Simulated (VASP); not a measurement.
# BaAs2Ru2 (I4/mmm) in VASP: single point with PBEsol

Aim: the single point of BaAs2Ru2 with PBEsol.

Everything below comes from runs of VASP 6.6.1. Logs are shortened: lines on timing, memory, paths and dates and some standing lists are left out, and cuts for length are marked.

**1. The cell of the first run**

The structure is tetragonal, space group I4/mmm (No. 139). Conventional cell: a = 4.142 Å, b = 4.142 Å, c = 12.059 Å, α = 90.00°, β = 90.00°, γ = 90.00°. Ba (site symmetry 4/mmm) has 10 As at 3.43 to 4.24 Å and 8 Ru at 3.66 Å and 4 Ba at 4.14 Å within 4.5 Å. As (site symmetry 4mm) has 4 Ru at 2.41 Å within 3.2 Å. Ru (site symmetry -4m2) has 4 As at 2.41 Å and 4 Ru at 2.93 Å within 3.2 Å.

**2. Single point, PBEsol**

POSCAR

```
BaAs2Ru2
1.0
   -2.0711868295      2.0711868295      6.0293922865
    2.0711868295     -2.0711868295      6.0293922865
    2.0711868295      2.0711868295     -6.0293922865
Ba As Ru
1 2 2
Direct
    0.0000000000      0.0000000000      0.0000000000
    0.6480117222      0.6480117222      0.0000000000
    0.3519882778      0.3519882778      0.0000000000
    0.7500000000      0.2500000000      0.5000000000
    0.2500000000      0.7500000000      0.5000000000
```

INCAR.step1

```
ALGO = Fast ; EDIFF = 1E-6
ENCUT = 520 ; GGA = PS
ISIF = 2 ; ISMEAR = 0
LASPH = True ; LCHARG = True
LMAXMIX = 4 ; LREAL = False
LWAVE = False ; NBANDS = 32
NELM = 60 ; PREC = Accurate
SIGMA = 0.1
```

KPOINTS.step1

```
k-points
0
Gamma
  12 12 12
```

INCAR.step2

```
ALGO = Fast ; EDIFF = 1E-6
ENCUT = 520 ; GGA = PS
ICHARG = 11 ; ISIF = 2
ISMEAR = -5 ; LASPH = True
LCHARG = False ; LMAXMIX = 4
LORBIT = 11 ; LREAL = False
LWAVE = False ; NBANDS = 32
NEDOS = 2001 ; NELM = 60
PREC = Accurate ; SIGMA = 0.1
```

KPOINTS.step2

```
k-points
0
Gamma
  18 18 18
```

Potentials or basis: VASP PAW PBE potentials, release 64 (Ba_sv, As, Ru_pv).

Started as:

```sh
$ cat potpaw_PBE.64/Ba_sv/POTCAR potpaw_PBE.64/As/POTCAR potpaw_PBE.64/Ru_pv/POTCAR > POTCAR
$ cp INCAR.step1 INCAR
$ cp KPOINTS.step1 KPOINTS
$ mpirun -np 1 vasp_std > vasp.out
$ cp INCAR.step2 INCAR
$ cp KPOINTS.step2 KPOINTS
$ mpirun -np 1 vasp_std > vasp.out
```

OUTCAR:

```text
EDIFF = 1E-6
   ENCUT = 520
   GGA = PS
   ICHARG = 11
   ISIF = 2
   ISMEAR = -5
   LASPH = True
   LORBIT = 11
   LREAL = False
   NELM = 60
   PREC = Accurate

 ion  position               nearest neighbor table
   1  0.000  0.000  0.000-   2 3.43   2 3.43   2 3.43   3 3.43   2 3.43   3 3.43   3 3.43   3 3.43
                             5 3.66   4 3.66   5 3.66   4 3.66   4 3.66   4 3.66   5 3.66   5 3.66
   2  0.648  0.648  0.000-   5 2.41   4 2.41   4 2.41   5 2.41   1 3.43   1 3.43   1 3.43   1 3.43

   3  0.352  0.352  0.000-   4 2.41   5 2.41   5 2.41   4 2.41   1 3.43   1 3.43   1 3.43   1 3.43

   4  0.750  0.250  0.500-   3 2.41   2 2.41   3 2.41   2 2.41   5 2.93   5 2.93   5 2.93   5 2.93
                             1 3.66   1 3.66   1 3.66   1 3.66
   5  0.250  0.750  0.500-   3 2.41   2 2.41   3 2.41   2 2.41   4 2.93   4 2.93   4 2.93   4 2.93
                             1 3.66   1 3.66   1 3.66   1 3.66

  LATTYP: Found a body centered tetragonal cell.
 ALAT       =     4.1423736590
 C/A-ratio  =     2.9110808357

  Lattice vectors:

 A1 = (  -2.0711868295,   2.0711868295,   6.0293922865)
 A2 = (   2.0711868295,  -2.0711868295,   6.0293922865)
 A3 = (   2.0711868295,   2.0711868295,  -6.0293922865)

Analysis of symmetry for initial positions (statically):
=====================================================================
 Subroutine PRICEL returns:
 Original cell was already a primitive cell.

 Routine SETGRP: Setting up the symmetry group for a
 body centered tetragonal supercell.

 Subroutine GETGRP returns: Found 16 space group operations
 (whereof 16 operations were pure point group operations)
 out of a pool of 16 trial point group operations.

The static configuration has the point symmetry D_4h.

Analysis of symmetry for dynamics (positions and initial velocities):
=====================================================================
 Subroutine PRICEL returns:
 Original cell was already a primitive cell.

 Routine SETGRP: Setting up the symmetry group for a
 body centered tetragonal supercell.

 Subroutine GETGRP returns: Found 16 space group operations
 (whereof 16 operations were pure point group operations)
 out of a pool of 16 trial point group operations.

The dynamic configuration has the point symmetry D_4h.

 Subroutine INISYM returns: Found 16 space group operations
 (whereof 16 operations are pure point group operations),
 and found     1 'primitive' translations

----------------------------------------------------------------------------------------

                                     Primitive cell

  volume of cell :     103.4599

  direct lattice vectors                    reciprocal lattice vectors
    -2.071186830  2.071186830  6.029392287     0.000000000  0.241407483  0.082927097
     2.071186830 -2.071186830  6.029392287     0.241407483  0.000000000  0.082927097
     2.071186830  2.071186830 -6.029392287     0.241407483  0.241407483  0.000000000

  length of vectors
     6.703223188  6.703223188  6.703223188     0.255253749  0.255253749  0.341401737

  position of ions in fractional coordinates (direct lattice)
     0.000000000  0.000000000  0.000000000
     0.648011722  0.648011722  0.000000000
     0.351988278  0.351988278  0.000000000
     0.750000000  0.250000000  0.500000000
     0.250000000  0.750000000  0.500000000

  ion indices of the primitive-cell ions
   primitive index   ion index
                 1           1
                 2           2
                 3           3
                 4           4
                 5           5

----------------------------------------------------------------------------------------

 KPOINTS: k-points

Automatic generation of k-mesh.
 Grid dimensions read from file:
 generate k-points for:   18   18   18

 Generating k-lattice:

  Cartesian coordinates                     Fractional coordinates (reciprocal lattice)
     0.000000000  0.013411527  0.004607061     0.055555556  0.000000000 -0.000000000
     0.013411527  0.000000000  0.004607061     0.000000000  0.055555556 -0.000000000
     0.013411527  0.013411527  0.000000000     0.000000000  0.000000000  0.055555556

  Length of vectors
     0.014180764  0.014180764  0.018966763

  Shift w.r.t. Gamma in fractional coordinates (k-lattice)
     0.000000000  0.000000000  0.000000000

 TETIRR: Found   7414 inequivalent tetrahedra from    34992

 Subroutine IBZKPT returns following result:
 ===========================================

 Found    480 irreducible k-points:

 Following reciprocal coordinates:
            Coordinates               Weight
  0.000000  0.000000  0.000000      1.000000
  0.055556  0.000000  0.000000      8.000000
  0.111111  0.000000  0.000000      8.000000
  0.166667  0.000000  0.000000      8.000000
  0.222222  0.000000  0.000000      8.000000
  0.277778  0.000000  0.000000      8.000000
[... 16 lines left out ...]
 -0.277778  0.055556  0.000000     16.000000
 -0.222222  0.055556 -0.000000     16.000000
 [... further k-points ...]
   k-points           NKPTS =    480   k-points in BZ     NKDIM =    480   number of bands    NBANDS=     32
   number of dos      NEDOS =   2001   number of ions     NIONS =      5
   total plane-waves  NPLWV = 125000
   dimension x,y,z NGX =    50 NGY =   50 NGZ =   50
   dimension x,y,z NGXF=   100 NGYF=  100 NGZF=  100
   ions per type =               1   2   2
   NGX,Y,Z   is equivalent  to a cutoff of  12.40, 12.40, 12.40 a.u.
   NGXF,Y,Z  is equivalent  to a cutoff of  24.80, 24.80, 24.80 a.u.
 SYSTEM =  unknown system
   PREC   = accura    normal or accurate (medium, high low for compatibility)
   ISTART =      0    job   : 0-new  1-cont  2-samecut
   ICHARG =     11    charge: 1-file 2-atom 10-const
   ISPIN  =      1    spin polarized calculation?
   LNONCOLLINEAR =      F non collinear calculations
   LSORBIT =      F    spin-orbit coupling
   LASPH  =      T    aspherical Exc in radial PAW
   ENCUT  =  520.0 eV  38.22 Ry    6.18 a.u.  12.46 12.46 12.46*2*pi/ulx,y,z
   NELM   =     60;   NELMIN=  2; NELMDL=  0     # of ELM steps
   EDIFF  = 0.1E-05   stopping-criterion for ELM
   LREAL  =      F    real-space projection
   EDIFFG = 0.1E-04   stopping-criterion for IOM
   NSW    =      0    number of steps for IOM
   IBRION =     -1    ionic relax: 0-MD 1-quasi-New 2-CG
   NFREE  =      0    steps in history (QN), initial steepest desc. (CG)
   ISIF   =      2    stress and relaxation
   ISYM   =      2    0-nonsym 1-usesym 2-fastsym
   POTIM  = 0.5000    time-step for ionic-motion
   TEBEG  =    0.0;   TEEND  =   0.0 temperature during run
   PSTRESS=    0.0 pullay stress
   NELECT =      48.0000    total number of electrons
   NUPDOWN=      -1.0000    fix difference up-down
   EMIN   =  10.00;   EMAX   =-10.00  energy-range for DOS
   EFERMI =   0.00;   METHOD = LEGACY
   ISMEAR =    -5;   SIGMA  =   0.10  broadening in eV -4-tet -1-fermi 0-gaus
   EFERMI_NEDOS =   21; number of points for ismear=-14 and -15
   IALGO  =     68    algorithm
   IMIX   =      4    mixing-type and parameters
     AMIX     =   0.40;   BMIX     =  1.00
     AMIX_MAG =   1.60;   BMIX_MAG =  1.00
  volume/ion in A,a.u.               =      20.69       139.64
  Fermi-wavevector in a.u.,A,eV,Ry     =   1.267354  2.394951 21.853484  1.606186
  Thomas-Fermi vector in A             =   2.400506
   LORBIT       =     11    0 simple, 1 ext, 2 COOP (PROOUT), +10 PAW based schemes
   GGA     = PS    functional components
   LHFCALC =     F    Hartree Fock is set to
   AEXX    =    0.0000 exact exchange contribution
   IVDW    =     0    specifies the selected vdW correction
   LEPSILON=     F    determine dielectric tensor
   LRPA    =     F    only Hartree local field effects (RPA)
 non-spin polarized calculation
 RMM-DIIS sequential band-by-band and
 Fermi weights with tetrahedron method with Bloechl corrections
  energy-cutoff  :      520.00
  volume of cell :      103.46
 maximum number of plane-waves:      2823
 NGX is ok and might be reduce to    50

 number of electron      48.0000005 magnetization

 Free energy of the ion-electron system (eV)
  ---------------------------------------------------
  ext. energy  EPLUGINS =         0.00000000
  ---------------------------------------------------
  free energy    TOTEN  =       -36.07660501 eV

  energy without entropy =      -36.07660501  energy(sigma->0) =      -36.07660501

 E-fermi :   6.7250     XC(G=0): -11.0694

 val. band max:        6.7484523293   @ k =  -0.2222  -0.2222   0.2222
 cond. band min:       6.7228394897   @ k =  -0.4444   0.4444   0.1111
 fundamental gap:     -0.0256128396
 Fermi energy:         6.7249835000

 k-point     1 :       0.0000    0.0000    0.0000
  band No.  band energies     occupation
      1     -35.7600      2.00000
      2     -35.7600      2.00000
      3     -35.5329      2.00000
      4     -35.5329      2.00000
      5     -35.4797      2.00000
      6     -35.4192      2.00000
[... 24 lines left out ...]
     31      11.2899      0.00000
     32      11.3772      0.00000

 k-point     2 :       0.0556    0.0000    0.0000
  band No.  band energies     occupation
      1     -35.7585      2.00000
      2     -35.7582      2.00000
      3     -35.5349      2.00000
      4     -35.5347      2.00000
      5     -35.4793      2.00000
      6     -35.4196      2.00000
[... 24 lines left out ...]
     31      11.4053      0.00000
     32      11.5147      0.00000
[... 733 lines left out ...]
     31      10.8190      0.00000
     32      11.6164      0.00000

 k-point    24 :      -0.2222    0.0556   -0.0000
  band No.  band energies     occupation
      1     -35.7504      2.00000
      2     -35.7180      2.00000
      3     -35.5795      2.00000
      4     -35.5464      2.00000
      5     -35.4721      2.00000
      6     -35.4264      2.00000
[... 24 lines left out ...]
     31      10.9681      0.00000
     32      11.7141      0.00000

 [... further k-points ...]

------------------------ aborting loop because EDIFF is reached ----------------------------------------

  FORCE on cell =-STRESS in cart. coord.  units (eV):
  Direction    XX          YY          ZZ          XY          YZ          ZX
  --------------------------------------------------------------------------------------
  -------------------------------------------------------------------------------------
  Total        0.5474420      0.5474420      0.4746009      0.0000000     -0.0000000      0.0000000
  in kB        8.4776721      8.4776721      7.3496569      0.0000000     -0.0000000      0.0000000
  external PRESSURE =       8.1016671 kB  Pullay stress =       0.0000000 kB

 VOLUME and BASIS-vectors are now :
 -----------------------------------------------------------------------------
  energy-cutoff  :      520.00
  volume of cell :      103.46
      direct lattice vectors                 reciprocal lattice vectors
    -2.071186830  2.071186830  6.029392287     0.000000000  0.241407483  0.082927097
     2.071186830 -2.071186830  6.029392287     0.241407483  0.000000000  0.082927097
     2.071186830  2.071186830 -6.029392287     0.241407483  0.241407483  0.000000000

 POSITION                                       TOTAL-FORCE (eV/Angst)
 -----------------------------------------------------------------------------------
      0.00000      0.00000      0.00000        -0.000000     -0.000000     -0.000000
      0.00000      0.00000      7.81423         0.000000      0.000000      0.000024
      0.00000      0.00000      4.24455         0.000000      0.000000     -0.000024
      0.00000      2.07119      3.01470        -0.000000     -0.000000      0.000000
      2.07119      0.00000      3.01470        -0.000000     -0.000000     -0.000000
 -----------------------------------------------------------------------------------
    total drift:                               -0.000000     -0.000000      0.000000

  FREE ENERGIE OF THE ION-ELECTRON SYSTEM (eV)
  ---------------------------------------------------
  free  energy   TOTEN  =       -36.0766050093 eV

  energy  without entropy=      -36.0766050093  energy(sigma->0) =      -36.07660501

 total charge

# of ion       s       p       d       tot
------------------------------------------
    1        2.005   5.581   0.359   7.944
    2        1.210   1.560   0.104   2.874
    3        1.210   1.560   0.104   2.874
    4        0.319   6.244   6.210  12.773
    5        0.319   6.244   6.210  12.773
--------------------------------------------------
tot          5.063  21.188  12.986  39.237
```

Run time: 1.9 h. Hardware: 1 thread of Intel Xeon 8259CL, shared host; peak memory 1.5 GiB.

Results:

| Quantity | Value |
| --- | --- |
| Valence electrons inside the program's atomic spheres | Ba 7.94; As 2.87; Ru 12.77 |

Caveat: the PAW data sets were made with another functional, which shifts forces and pressure a little; spin-orbit coupling is left out, which moves the levels of the heavy elements.
